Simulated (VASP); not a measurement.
# LaBi (Fm-3m) in VASP: further runs

LaBi is run at these levels: PBEsol; tasks: single point.

Program: VASP 6.6.1. These are calculated values, not measurements. Logs are shortened: lines on timing, memory, paths and dates and some standing lists are left out, and cuts for length are marked.

## (1) The cell of the first run

The structure is cubic, space group Fm-3m (No. 225). Conventional cell: a = 6.565 Å, b = 6.565 Å, c = 6.565 Å, α = 90.00°, β = 90.00°, γ = 90.00°. Within 4.3 Å of La (site symmetry m-3m) lie 6 Bi at 3.28 Å. Bi (site symmetry m-3m) has 6 La at 3.28 Å within 4.3 Å.

## (2) Single point, PBEsol

INCAR reads:

```
  PREC = Accurate
  ENCUT = 520
  EDIFF = 1E-6
  ISMEAR = 1
  SIGMA = 0.1
  LREAL = F
  LASPH = T
  NELM = 60
  ALGO = Normal
  ISIF = 2
  LWAVE = F
  LCHARG = T
  GGA = PS
  LELF = T
  LVHAR = T
  NBANDS = 20
```

KPOINTS reads:

```
regular mesh
0
Gamma
  9 9 9
```

POSCAR reads:

```
LaBi
1.0
    0.0000000000      3.2825000000      3.2825000000
    3.2825000000      0.0000000000      3.2825000000
    3.2825000000      3.2825000000      0.0000000000
La Bi
1 1
Direct
    0.0000000000      0.0000000000      0.0000000000
    0.5000000000      0.5000000000      0.5000000000
```

Potentials or basis: VASP PAW PBE potentials, release 64 (La, Bi_d).

Launch:

```sh
$ cat potpaw_PBE.64/La/POTCAR potpaw_PBE.64/Bi_d/POTCAR > POTCAR
$ mpirun -np 1 vasp_std > vasp.out
```

OUTCAR:

```text
PREC = Accurate
   ENCUT = 520
   EDIFF = 1E-6
   ISMEAR = 1
   LREAL = F
   LASPH = T
   NELM = 60
   ISIF = 2
   GGA = PS

 ion  position               nearest neighbor table
   1  0.000  0.000  0.000-   2 3.28   2 3.28   2 3.28   2 3.28   2 3.28   2 3.28
   2  0.500  0.500  0.500-   1 3.28   1 3.28   1 3.28   1 3.28   1 3.28   1 3.28

  LATTYP: Found a face centered cubic cell.
 ALAT       =     6.5650000000

  Lattice vectors:

 A1 = (   0.0000000000,   3.2825000000,   3.2825000000)
 A2 = (   3.2825000000,   0.0000000000,   3.2825000000)
 A3 = (   3.2825000000,   3.2825000000,   0.0000000000)

Analysis of symmetry for initial positions (statically):
=====================================================================
 Subroutine PRICEL returns:
 Original cell was already a primitive cell.

 Routine SETGRP: Setting up the symmetry group for a
 face centered cubic supercell.

 Subroutine GETGRP returns: Found 48 space group operations
 (whereof 48 operations were pure point group operations)
 out of a pool of 48 trial point group operations.

The static configuration has the point symmetry O_h .

Analysis of symmetry for dynamics (positions and initial velocities):
=====================================================================
 Subroutine PRICEL returns:
 Original cell was already a primitive cell.

 Routine SETGRP: Setting up the symmetry group for a
 face centered cubic supercell.

 Subroutine GETGRP returns: Found 48 space group operations
 (whereof 48 operations were pure point group operations)
 out of a pool of 48 trial point group operations.

The dynamic configuration has the point symmetry O_h .

 Subroutine INISYM returns: Found 48 space group operations
 (whereof 48 operations are pure point group operations),
 and found     1 'primitive' translations

----------------------------------------------------------------------------------------

                                     Primitive cell

  volume of cell :      70.7366

  direct lattice vectors                    reciprocal lattice vectors
     0.000000000  3.282500000  3.282500000    -0.152322925  0.152322925  0.152322925
     3.282500000  0.000000000  3.282500000     0.152322925 -0.152322925  0.152322925
     3.282500000  3.282500000  0.000000000     0.152322925  0.152322925 -0.152322925
[... 73 lines left out ...]
   NGXF,Y,Z  is equivalent  to a cutoff of  25.78, 25.78, 25.78 a.u.
 SYSTEM =  unknown system
   PREC   = accura    normal or accurate (medium, high low for compatibility)
   ISTART =      0    job   : 0-new  1-cont  2-samecut
   ICHARG =      2    charge: 1-file 2-atom 10-const
   ISPIN  =      1    spin polarized calculation?
   LNONCOLLINEAR =      F non collinear calculations
   LSORBIT =      F    spin-orbit coupling
   LASPH  =      T    aspherical Exc in radial PAW
   ENCUT  =  520.0 eV  38.22 Ry    6.18 a.u.   8.63  8.63  8.63*2*pi/ulx,y,z
   NELM   =     60;   NELMIN=  2; NELMDL= -5     # of ELM steps
   EDIFF  = 0.1E-05   stopping-criterion for ELM
   LREAL  =      F    real-space projection
   EDIFFG = 0.1E-04   stopping-criterion for IOM
   NSW    =      0    number of steps for IOM
   IBRION =     -1    ionic relax: 0-MD 1-quasi-New 2-CG
   NFREE  =      0    steps in history (QN), initial steepest desc. (CG)
   ISIF   =      2    stress and relaxation
   ISYM   =      2    0-nonsym 1-usesym 2-fastsym
   POTIM  = 0.5000    time-step for ionic-motion
   TEBEG  =    0.0;   TEEND  =   0.0 temperature during run
   PSTRESS=    0.0 pullay stress
   NELECT =      26.0000    total number of electrons
   NUPDOWN=      -1.0000    fix difference up-down
   EMIN   =  10.00;   EMAX   =-10.00  energy-range for DOS
   EFERMI =   0.00;   METHOD = LEGACY
   ISMEAR =     1;   SIGMA  =   0.10  broadening in eV -4-tet -1-fermi 0-gaus
   EFERMI_NEDOS =   21; number of points for ismear=-14 and -15
   IALGO  =     38    algorithm
   IMIX   =      4    mixing-type and parameters
     AMIX     =   0.40;   BMIX     =  1.00
     AMIX_MAG =   1.60;   BMIX_MAG =  1.00
  volume/ion in A,a.u.               =      35.37       238.68
  Fermi-wavevector in a.u.,A,eV,Ry     =   1.172694  2.216070 18.710871  1.375210
  Thomas-Fermi vector in A             =   2.309118
   LORBIT       =      0    0 simple, 1 ext, 2 COOP (PROOUT), +10 PAW based schemes
   GGA     = PS    functional components
   LHFCALC =     F    Hartree Fock is set to
   AEXX    =    0.0000 exact exchange contribution
   IVDW    =     0    specifies the selected vdW correction
   LEPSILON=     F    determine dielectric tensor
   LRPA    =     F    only Hartree local field effects (RPA)
 non-spin polarized calculation
 Methfessel and Paxton  Order N= 1 SIGMA  =   0.10
  energy-cutoff  :      520.00
  volume of cell :       70.74
 maximum number of plane-waves:      1932
   NGX = 17   NGY = 17   NGZ = 17

 number of electron      25.9999996 magnetization

 Free energy of the ion-electron system (eV)
  ---------------------------------------------------
  ext. energy  EPLUGINS =         0.00000000
  ---------------------------------------------------
  free energy    TOTEN  =       -11.77821989 eV

  energy without entropy =      -11.77783564  energy(sigma->0) =      -11.77809181

 E-fermi :   6.7873     XC(G=0):  -9.7234

 val. band max:        6.7797368193   @ k =   0.3333   0.3333   0.0000
 cond. band min:       6.7968131023   @ k =   0.1111   0.1111   0.0000
 fundamental gap:      0.0170762830
 Fermi energy:         6.7873015578

 k-point     1 :       0.0000    0.0000    0.0000
  band No.  band energies     occupation
      1     -25.8796      2.00000
      2     -14.8198      2.00000
      3     -14.8198      2.00000
      4     -14.7668      2.00000
      5     -14.7668      2.00000
      6     -14.7668      2.00000
[... 541 lines left out ...]
     19       8.9982      0.00000
     20       9.3784      0.00000

 [... further k-points ...]
[... 5 lines left out ...]
  --------------------------------------------------------------------------------------
  -------------------------------------------------------------------------------------
  Total       -0.1253137     -0.1253137     -0.1253137      0.0000000      0.0000000      0.0000000
  in kB       -2.8383435     -2.8383435     -2.8383435      0.0000000      0.0000000      0.0000000
  external PRESSURE =      -2.8383435 kB  Pullay stress =       0.0000000 kB

 VOLUME and BASIS-vectors are now :
 -----------------------------------------------------------------------------
  energy-cutoff  :      520.00
  volume of cell :       70.74
      direct lattice vectors                 reciprocal lattice vectors
     0.000000000  3.282500000  3.282500000    -0.152322925  0.152322925  0.152322925
     3.282500000  0.000000000  3.282500000     0.152322925 -0.152322925  0.152322925
     3.282500000  3.282500000  0.000000000     0.152322925  0.152322925 -0.152322925

 POSITION                                       TOTAL-FORCE (eV/Angst)
 -----------------------------------------------------------------------------------
      0.00000      0.00000      0.00000         0.000000     -0.000000     -0.000000
      3.28250      3.28250      3.28250        -0.000000      0.000000      0.000000
 -----------------------------------------------------------------------------------
    total drift:                                0.000000      0.000000      0.000000

  FREE ENERGIE OF THE ION-ELECTRON SYSTEM (eV)
  ---------------------------------------------------
  free  energy   TOTEN  =       -11.7782198924 eV

  energy  without entropy=      -11.7778356439  energy(sigma->0) =      -11.77809181
```

OSZICAR:

```text
N       E                     dE             d eps       ncg     rms          rms(c)
DAV:   1     0.273916932577E+03    0.27392E+03   -0.11313E+04  1408   0.183E+03
DAV:   2     0.202366263025E+02   -0.25368E+03   -0.24311E+03  1724   0.349E+02
DAV:   3    -0.944584574564E+01   -0.29682E+02   -0.28843E+02  1672   0.160E+02
DAV:   4    -0.117835977603E+02   -0.23378E+01   -0.23271E+01  2636   0.378E+01
DAV:   5    -0.118562432578E+02   -0.72645E-01   -0.72574E-01  2192   0.530E+00    0.276E+00
DAV:   6    -0.117981861437E+02    0.58057E-01   -0.13446E-01  2784   0.267E+00    0.156E+00
DAV:   7    -0.117752520805E+02    0.22934E-01   -0.64405E-02  2216   0.246E+00    0.382E-01
DAV:   8    -0.117767505715E+02   -0.14985E-02   -0.49673E-03  2544   0.474E-01    0.210E-01
DAV:   9    -0.117778752526E+02   -0.11247E-02   -0.41995E-03  2088   0.402E-01    0.557E-02
DAV:  10    -0.117780819514E+02   -0.20670E-03   -0.80293E-04  2740   0.130E-01    0.483E-02
DAV:  11    -0.117781862233E+02   -0.10427E-03   -0.29141E-04  2056   0.836E-02    0.228E-02
DAV:  12    -0.117782201370E+02   -0.33914E-04   -0.26252E-04  2616   0.712E-02    0.733E-03
DAV:  13    -0.117782198924E+02    0.24459E-06   -0.79550E-06  2344   0.150E-02
   1 F= -.11778220E+02 E0= -.11778092E+02  d E =-.384249E-03
```

Run time: 54 s. Hardware: 1 thread of Intel Xeon Platinum 8375C at 2.90GHz (Ice Lake), shared host; peak memory 0.24 GiB.

What came out:

| Item | Value |
| --- | --- |
| Free energy | -11.7782 eV |
| Pressure | -0.3 GPa |
| Band gap on the k mesh | zero (band 13 reaches 7.08 eV, above the bottom of band 14 at 6.55 eV) |

Levels at points of the mesh, in eV from the Fermi level:
```csv
k point,band 11,band 12,band 13,band 14,band 15,band 16
"(0.00, 0.00, 0.00)",0.29,0.29,0.29,1.22,1.22,1.22
```

Caveat: the PAW data sets were made with another functional, which shifts forces and pressure a little; spin-orbit coupling is left out, which moves the levels of the heavy elements.

(Continued in part 2 of 2.)
